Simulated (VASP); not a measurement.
# Cu3Pt (Pm-3m) in VASP: further runs

The runs below take Cu3Pt through single point, relaxation of cell and atoms, with PBEsol.

Everything below comes from runs of VASP 6.6.1. Logs are shortened: lines on timing, memory, paths and dates and some standing lists are left out, and cuts for length are marked.

## 1. The cell of the first run

It takes space group Pm-3m (No. 221, cubic). Conventional cell: a = 3.666 Å, b = 3.666 Å, c = 3.666 Å, α = 90.00°, β = 90.00°, γ = 90.00°. Cu (site symmetry 4/mmm) has 8 Cu at 2.59 Å and 4 Pt at 2.59 Å within 3.4 Å. Within 3.4 Å of Pt (site symmetry m-3m) lie 12 Cu at 2.59 Å.

## 2. Single point, PBEsol

INCAR reads:

```
SYSTEM = Cu3Pt
ALGO     = Normal         ! electronic algorithm
EDIFF    = 1E-6           ! SCF threshold, eV
ENCUT    = 520            ! plane-wave cutoff, eV
GGA      = PS             ! functional
ISIF     = 2              ! what is computed and relaxed
ISMEAR   = 0              ! smearing method
LASPH    = .TRUE.         ! aspherical terms in the spheres
LCHARG   = .TRUE.         ! write CHGCAR
LELF     = .TRUE.         ! ELF
LREAL    = .FALSE.        ! projectors in reciprocal space
LVHAR    = .TRUE.       
LWAVE    = .FALSE.        ! write WAVECAR
NBANDS   = 30             ! bands
NELM     = 100            ! most SCF steps
PREC     = Accurate       ! precision mode
SIGMA    = 0.1            ! smearing width, eV
```

KPOINTS reads:

```
k-points
0
G
  12 12 12
  0 0 0
```

POSCAR reads:

```
Cu3Pt
1.0
    3.6664969953      0.0000000000      0.0000000000
    0.0000000000      3.6664969953      0.0000000000
    0.0000000000      0.0000000000      3.6664969953
Cu Pt
3 1
Direct
    0.0000000000      0.5000000000      0.5000000000
    0.5000000000      0.0000000000      0.5000000000
    0.5000000000      0.5000000000      0.0000000000
    0.0000000000      0.0000000000      0.0000000000
```

Potentials or basis: VASP PAW PBE potentials, release 64 (Cu, Pt).

Command:

```
> cat potpaw_PBE.64/Cu/POTCAR potpaw_PBE.64/Pt/POTCAR > POTCAR
> mpirun -np 1 vasp_std > vasp.out
```

OUTCAR:

```text
SYSTEM = Cu3Pt
   EDIFF = 1E-6
   ENCUT = 520
   GGA = PS
   ISIF = 2
   ISMEAR = 0
   LASPH = .TRUE.
   LREAL = .FALSE.
   NELM = 100
   PREC = Accurate

 ion  position               nearest neighbor table
   1  0.000  0.500  0.500-   2 2.59   3 2.59   4 2.59   3 2.59   4 2.59   2 2.59   4 2.59   4 2.59
                             2 2.59   3 2.59   3 2.59   2 2.59
   2  0.500  0.000  0.500-   1 2.59   3 2.59   4 2.59   3 2.59   4 2.59   1 2.59   3 2.59   3 2.59
                             1 2.59   4 2.59   4 2.59   1 2.59
   3  0.500  0.500  0.000-   1 2.59   2 2.59   4 2.59   1 2.59   2 2.59   2 2.59   4 2.59   2 2.59
                             1 2.59   4 2.59   1 2.59   4 2.59
   4  0.000  0.000  0.000-   1 2.59   2 2.59   3 2.59   1 2.59   2 2.59   1 2.59   3 2.59   1 2.59
                             2 2.59   3 2.59   2 2.59   3 2.59

  LATTYP: Found a simple cubic cell.
 ALAT       =     3.6664969953

  Lattice vectors:

 A1 = (   3.6664969953,   0.0000000000,   0.0000000000)
 A2 = (   0.0000000000,   3.6664969953,   0.0000000000)
 A3 = (   0.0000000000,   0.0000000000,   3.6664969953)

Analysis of symmetry for initial positions (statically):
=====================================================================
 Subroutine PRICEL returns:
 Original cell was already a primitive cell.

 Routine SETGRP: Setting up the symmetry group for a
 simple cubic supercell.

 Subroutine GETGRP returns: Found 48 space group operations
[... 9 lines left out ...]

 Routine SETGRP: Setting up the symmetry group for a
 simple cubic supercell.

 Subroutine GETGRP returns: Found 48 space group operations
[... 11 lines left out ...]
                                     Primitive cell

  volume of cell :      49.2895

  direct lattice vectors                    reciprocal lattice vectors
     3.666496995  0.000000000  0.000000000     0.272739893  0.000000000  0.000000000
     0.000000000  3.666496995  0.000000000     0.000000000  0.272739893  0.000000000
     0.000000000  0.000000000  3.666496995     0.000000000  0.000000000  0.272739893

  length of vectors
     3.666496995  3.666496995  3.666496995     0.272739893  0.272739893  0.272739893

  position of ions in fractional coordinates (direct lattice)
     0.000000000  0.500000000  0.500000000
     0.500000000  0.000000000  0.500000000
     0.500000000  0.500000000  0.000000000
     0.000000000  0.000000000  0.000000000

  ion indices of the primitive-cell ions
   primitive index   ion index
                 1           1
                 2           2
                 3           3
                 4           4

----------------------------------------------------------------------------------------

 KPOINTS: k-points

Automatic generation of k-mesh.
 Grid dimensions read from file:
 generate k-points for:   12   12   12

 Generating k-lattice:

  Cartesian coordinates                     Fractional coordinates (reciprocal lattice)
     0.022728324  0.000000000  0.000000000     0.083333333  0.000000000  0.000000000
     0.000000000  0.022728324  0.000000000     0.000000000  0.083333333  0.000000000
     0.000000000  0.000000000  0.022728324     0.000000000  0.000000000  0.083333333

  Length of vectors
     0.022728324  0.022728324  0.022728324

  Shift w.r.t. Gamma in fractional coordinates (k-lattice)
     0.000000000  0.000000000  0.000000000

 Subroutine IBZKPT returns following result:
 ===========================================

 Found     84 irreducible k-points:

 Following reciprocal coordinates:
            Coordinates               Weight
  0.000000  0.000000  0.000000      1.000000
  0.083333  0.000000  0.000000      6.000000
  0.166667  0.000000  0.000000      6.000000
  0.250000  0.000000  0.000000      6.000000
  0.333333  0.000000  0.000000      6.000000
  0.416667  0.000000  0.000000      6.000000
[... 16 lines left out ...]
  0.333333  0.333333  0.000000     12.000000
  0.416667  0.333333  0.000000     24.000000
 [... further k-points ...]
   k-points           NKPTS =     84   k-points in BZ     NKDIM =     84   number of bands    NBANDS=     30
   number of dos      NEDOS =    301   number of ions     NIONS =      4
   total plane-waves  NPLWV =  21952
   dimension x,y,z NGX =    28 NGY =   28 NGZ =   28
   dimension x,y,z NGXF=    56 NGYF=   56 NGZF=   56
   ions per type =               3   1
   NGX,Y,Z   is equivalent  to a cutoff of  12.70, 12.70, 12.70 a.u.
   NGXF,Y,Z  is equivalent  to a cutoff of  25.39, 25.39, 25.39 a.u.
 SYSTEM =  Cu3Pt
   PREC   = accura    normal or accurate (medium, high low for compatibility)
   ISTART =      0    job   : 0-new  1-cont  2-samecut
   ICHARG =      2    charge: 1-file 2-atom 10-const
   ISPIN  =      1    spin polarized calculation?
   LNONCOLLINEAR =      F non collinear calculations
   LSORBIT =      F    spin-orbit coupling
   LASPH  =      T    aspherical Exc in radial PAW
   ENCUT  =  520.0 eV  38.22 Ry    6.18 a.u.   6.82  6.82  6.82*2*pi/ulx,y,z
   NELM   =    100;   NELMIN=  2; NELMDL= -5     # of ELM steps
   EDIFF  = 0.1E-05   stopping-criterion for ELM
   LREAL  =      F    real-space projection
   EDIFFG = 0.1E-04   stopping-criterion for IOM
   NSW    =      0    number of steps for IOM
   IBRION =     -1    ionic relax: 0-MD 1-quasi-New 2-CG
   NFREE  =      0    steps in history (QN), initial steepest desc. (CG)
   ISIF   =      2    stress and relaxation
   ISYM   =      2    0-nonsym 1-usesym 2-fastsym
   POTIM  = 0.5000    time-step for ionic-motion
   TEBEG  =    0.0;   TEEND  =   0.0 temperature during run
   PSTRESS=    0.0 pullay stress
   NELECT =      43.0000    total number of electrons
   NUPDOWN=      -1.0000    fix difference up-down
   EMIN   =  10.00;   EMAX   =-10.00  energy-range for DOS
   EFERMI =   0.00;   METHOD = LEGACY
   ISMEAR =     0;   SIGMA  =   0.10  broadening in eV -4-tet -1-fermi 0-gaus
   EFERMI_NEDOS =   21; number of points for ismear=-14 and -15
   IALGO  =     38    algorithm
   IMIX   =      4    mixing-type and parameters
     AMIX     =   0.40;   BMIX     =  1.00
     AMIX_MAG =   1.60;   BMIX_MAG =  1.00
  volume/ion in A,a.u.               =      12.32        83.16
  Fermi-wavevector in a.u.,A,eV,Ry     =   1.564275  2.956050 33.292843  2.446955
  Thomas-Fermi vector in A             =   2.666922
   LORBIT       =      0    0 simple, 1 ext, 2 COOP (PROOUT), +10 PAW based schemes
   GGA     = PS    functional components
   LHFCALC =     F    Hartree Fock is set to
   AEXX    =    0.0000 exact exchange contribution
   IVDW    =     0    specifies the selected vdW correction
   LEPSILON=     F    determine dielectric tensor
   LRPA    =     F    only Hartree local field effects (RPA)
 non-spin polarized calculation
 Gauss-broadening in eV      SIGMA  =   0.10
  energy-cutoff  :      520.00
  volume of cell :       49.29
 maximum number of plane-waves:      1357
 NGX is ok and might be reduce to    28
   NGX = 13   NGY = 13   NGZ = 13

 number of electron      43.0000075 magnetization

 Free energy of the ion-electron system (eV)
  ---------------------------------------------------
  ext. energy  EPLUGINS =         0.00000000
  ---------------------------------------------------
  free energy    TOTEN  =       -20.42762651 eV

  energy without entropy =      -20.42038631  energy(sigma->0) =      -20.42400641

 E-fermi :   8.4630     XC(G=0): -13.2531

 val. band max:        8.4487957241   @ k =   0.5000   0.5000   0.0000
 cond. band min:       8.4659646255   @ k =   0.4167   0.3333   0.0833
 fundamental gap:      0.0171689014
 Fermi energy:         8.4629772369

 k-point     1 :       0.0000    0.0000    0.0000
  band No.  band energies     occupation
      1      -1.0173      2.00000
      2       2.8235      2.00000
      3       2.8235      2.00000
      4       3.7296      2.00000
      5       3.7296      2.00000
      6       3.7296      2.00000
[... 22 lines left out ...]
     29      20.2968      0.00000
     30      20.2968      0.00000

 k-point     2 :       0.0833    0.0000    0.0000
  band No.  band energies     occupation
      1      -0.9278      2.00000
      2       2.8663      2.00000
      3       2.8665      2.00000
      4       3.7557      2.00000
      5       3.7611      2.00000
      6       3.7611      2.00000
[... 22 lines left out ...]
     29      20.2891      0.00000
     30      20.2891      0.00000

 k-point     3 :       0.1667    0.0000    0.0000
  band No.  band energies     occupation
      1      -0.6631      2.00000
      2       2.9723      2.00000
      3       2.9894      2.00000
      4       3.8318      2.00000
      5       3.8553      2.00000
      6       3.8553      2.00000
[... 22 lines left out ...]
     29      20.0326      0.00000
     30      20.1635      0.00000

 k-point     4 :       0.2500    0.0000    0.0000
  band No.  band energies     occupation
      1      -0.2351      2.00000
      2       3.0600      2.00000
      3       3.1726      2.00000
      4       3.9500      2.00000
      5       4.0109      2.00000
      6       4.0109      2.00000
[... 22 lines left out ...]
     29      19.8754      0.00000
     30      20.0708      0.00000

 k-point     5 :       0.3333    0.0000    0.0000
  band No.  band energies     occupation
      1       0.3306      2.00000
      2       2.9750      2.00000
      3       3.3792      2.00000
      4       4.0941      2.00000
      5       4.2223      2.00000
      6       4.2223      2.00000
[... 22 lines left out ...]
     29      19.0525      0.00000
     30      20.0009      0.00000
[... 526 lines left out ...]
     29      21.4942      0.00000
     30      21.8952      0.00000

 k-point    22 :       0.5000    0.2500    0.0000
  band No.  band energies     occupation
      1       2.1309      2.00000
      2       2.5814      2.00000
      3       4.0482      2.00000
      4       4.3203      2.00000
      5       4.4396      2.00000
      6       4.6224      2.00000
[... 22 lines left out ...]
     29      21.8043      0.00000
     30      22.3677      0.00000

 k-point    23 :       0.3333    0.3333    0.0000
  band No.  band energies     occupation
      1       1.5365      2.00000
      2       3.3923      2.00000
      3       3.9381      2.00000
      4       4.3261      2.00000
      5       4.3370      2.00000
      6       4.5458      2.00000
[... 22 lines left out ...]
     29      20.4487      0.00000
     30      21.0521      0.00000

 k-point    24 :       0.4167    0.3333    0.0000
  band No.  band energies     occupation
      1       2.1058      2.00000
      2       3.1628      2.00000
      3       4.1001      2.00000
      4       4.3480      2.00000
      5       4.4554      2.00000
      6       4.6283      2.00000
[... 22 lines left out ...]
     29      20.9452      0.00000
     30      21.2685      0.00000

 [... further k-points ...]

------------------------ aborting loop because EDIFF is reached ----------------------------------------

  FORCE on cell =-STRESS in cart. coord.  units (eV):
  Direction    XX          YY          ZZ          XY          YZ          ZX
  --------------------------------------------------------------------------------------
  -------------------------------------------------------------------------------------
  Total        0.1520076      0.1520076      0.1520076      0.0000000      0.0000000     -0.0000000
  in kB        4.9410809      4.9410809      4.9410809      0.0000000      0.0000000     -0.0000000
  external PRESSURE =       4.9410809 kB  Pullay stress =       0.0000000 kB

 VOLUME and BASIS-vectors are now :
 -----------------------------------------------------------------------------
  energy-cutoff  :      520.00
  volume of cell :       49.29
      direct lattice vectors                 reciprocal lattice vectors
     3.666496995  0.000000000  0.000000000     0.272739893  0.000000000  0.000000000
     0.000000000  3.666496995  0.000000000     0.000000000  0.272739893  0.000000000
     0.000000000  0.000000000  3.666496995     0.000000000  0.000000000  0.272739893

 POSITION                                       TOTAL-FORCE (eV/Angst)
 -----------------------------------------------------------------------------------
      0.00000      1.83325      1.83325         0.000000      0.000000      0.000000
      1.83325      0.00000      1.83325         0.000000      0.000000      0.000000
      1.83325      1.83325      0.00000         0.000000      0.000000      0.000000
      0.00000      0.00000      0.00000         0.000000      0.000000      0.000000
 -----------------------------------------------------------------------------------
    total drift:                                0.000000      0.000000      0.000000

  FREE ENERGIE OF THE ION-ELECTRON SYSTEM (eV)
  ---------------------------------------------------
  free  energy   TOTEN  =       -20.4276265081 eV

  energy  without entropy=      -20.4203863113  energy(sigma->0) =      -20.42400641
```

It took 1.7 min on 1 thread of Intel Xeon Platinum 8259CL at 2.50GHz (Skylake/Cascade Lake), shared host; peak memory 0.23 GiB.

What came out:

| Property | Result |
| --- | --- |
| Free energy | -20.4276 eV |
| Pressure | 0.5 GPa |
| Band gap on the k mesh | zero (an odd number of electrons rules out a gap without spin polarisation) |

Caveat: the PAW data sets were made with another functional, which shifts forces and pressure a little; spin-orbit coupling is left out, which moves the levels of the heavy elements.

## 3. Relaxation of cell and atoms, PBEsol

This run uses another cell than the first one, of 12.77 Å³/atom.

INCAR reads:

```
SYSTEM = Cu3Pt
ALGO = Normal
EDIFF = 1E-7
EDIFFG = -0.005
ENCUT = 600
GGA = PS
IBRION = 2
ISIF = 3
ISMEAR = 0
LASPH = .True.
LCHARG = .False.
LREAL = .False.
LWAVE = .False.
NELM = 100
NSW = 100
PREC = Accurate
SIGMA = 0.1
```

KPOINTS reads:

```
k-points
0
Gamma
  12 12 12
  0 0 0
```

POSCAR reads:

```
Cu3Pt
1.0
    3.7100000000      0.0000000000      0.0000000000
    0.0000000000      3.7100000000      0.0000000000
    0.0000000000      0.0000000000      3.7100000000
Cu Pt
3 1
Direct
    0.0000000000      0.5000000000      0.5000000000
    0.5000000000      0.0000000000      0.5000000000
    0.5000000000      0.5000000000      0.0000000000
    0.0000000000      0.0000000000      0.0000000000
```

Potentials or basis: VASP PAW PBE potentials, release 64 (Cu, Pt).

Command:

```
> cat potpaw_PBE.64/Cu/POTCAR potpaw_PBE.64/Pt/POTCAR > POTCAR
> mpirun -np 1 vasp_std > vasp.out
```

It took 5.3 min on 1 thread of Intel Xeon Platinum 8259CL at 2.50GHz (Skylake/Cascade Lake), shared host; peak memory 0.27 GiB.

It converged, with:

```yaml
Free_energy: -20.4286 eV
Relaxed_volume: 12.36 Å³/atom
Relaxed_cell: a = 3.670 Å, b = 3.670 Å, c = 3.670 Å, α = 90.00°, β = 90.00°, γ = 90.00°
Space_group_after_relaxing_to_0.1_Å: Pm-3m (No. 221)
Energy_gained_by_relaxing: 7.9 meV/atom
Ionic_steps: 3
Pressure_after_relaxing: 0.0 GPa
Band_gap_on_the_k_mesh: zero (an odd number of electrons rules out a gap without spin polarisation)
```

Step by step:
| step | energy change (eV) | largest force (eV/Å) | pressure (GPa) | volume (Å³) |
| --- | --- | --- | --- | --- |
| 1 | 0.0000 | 0.0000 | -5.90 | 51.06 |
| 2 | 0.0091 | 0.0000 | 7.76 | 47.67 |
| 3 | -0.0316 | 0.0000 | -0.02 | 49.42 |

Final structure:
```
CELL_PARAMETERS angstrom
3.66984 0.00000 0.00000
0.00000 3.66984 0.00000
0.00000 0.00000 3.66984
ATOMIC_POSITIONS crystal
Cu 0.00000 0.50000 0.50000
Cu 0.50000 0.00000 0.50000
Cu 0.50000 0.50000 0.00000
Pt 0.00000 0.00000 0.00000
```

Levels at points of the mesh, in eV from the Fermi level:
```
           k point  band 18  band 19  band 20  band 21  band 22  band 23  band 24  band 25
(0.00, 0.00, 0.00)    -0.62    -0.04    -0.04    -0.04     1.87     1.87     1.87     7.37
(0.50, 0.00, 0.00)    -1.62    -1.46    -1.18    -1.06    -0.09     6.81     6.81     7.75
(0.50, 0.50, 0.00)    -1.81    -1.50    -1.50    -0.01    -0.01     0.90     1.87     9.29
(0.50, 0.50, 0.50)    -0.73    -0.73    -0.47    -0.47    -0.45    -0.45    -0.45     3.93
```

Caveat: the PAW data sets were made with another functional, which shifts forces and pressure a little; spin-orbit coupling is left out, which moves the levels of the heavy elements.
